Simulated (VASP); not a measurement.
**SnF3: single point with PBEsol**

SnF3:

```
Sn F
1.0
     4.16050    4.16050    0.00000
    -4.16050    4.16050    0.00000
     0.00000    0.00000    8.32100
Sn F
4 12
Direct
  0.00000 0.00000 0.00000
  0.50000 0.50000 0.50000
  0.00000 0.00000 0.50000
  0.50000 0.50000 0.00000
  0.77600 0.22400 0.50000
  0.27600 0.72400 0.00000
  0.77600 0.77600 0.50000
  0.27600 0.27600 0.00000
  0.22400 0.77600 0.50000
  0.72400 0.27600 0.00000
  0.22400 0.22400 0.50000
  0.72400 0.72400 0.00000
  0.00000 0.00000 0.27600
  0.50000 0.50000 0.77600
  0.00000 0.00000 0.72400
  0.50000 0.50000 0.22400
```

| Quantity | Value |
| --- | --- |
| Program | VASP 6.6.1 |
| Task | single point |
| Functional | PBEsol |
| Potentials or basis | VASP PAW PBE potentials, release 64 (Sn_d, F) |
| Cutoff | 520 eV |
| k mesh | 2 × 2 × 1, shifted |
| Occupations | gaussian, width 0.1 eV |
| Spin | no spin polarisation |

```yaml
Pressure: 17.3 GPa
Largest_force: 3.063 eV/Å
Band_gap_on_the_k_mesh: 4.55 eV
```

Forces on the atoms (eV/Å):
```
Sn   0.000  0.000  0.000
Sn   0.000  0.000  0.000
Sn   0.000  0.000  0.000
Sn   0.000  0.000  0.000
F   -3.063  0.000  0.000
F   -3.063  0.000  0.000
F    0.000 -3.063  0.000
F    0.000 -3.063  0.000
F    3.063  0.000  0.000
F    3.063  0.000  0.000
F    0.000  3.063  0.000
F    0.000  3.063  0.000
F    0.000  0.000 -3.011
F    0.000  0.000 -3.011
F    0.000  0.000  3.011
F    0.000  0.000  3.011
```

Levels at points of the mesh, in eV from the valence-band top:
```csv
k point,band 67,band 68,band 69,band 70,band 71,band 72,band 73,band 74
"(0.25, 0.25, 0.00)",-3.44,-3.30,-1.08,0.00,4.55,4.59,5.28,5.29
```

Wall time 40 s on 1 thread of Intel(R) Xeon(R) 6975P-C (Granite Rapids) (shared host), peak memory 0.35 GiB.

Caveat: the k points lie up to 0.76 Å⁻¹ apart; the PAW data sets were made with another functional, which shifts forces and pressure a little; spin-orbit coupling is left out, which moves the levels of the heavy elements; a shifted mesh leaves out Γ, where band edges can lie. A k mesh can miss the band edges.
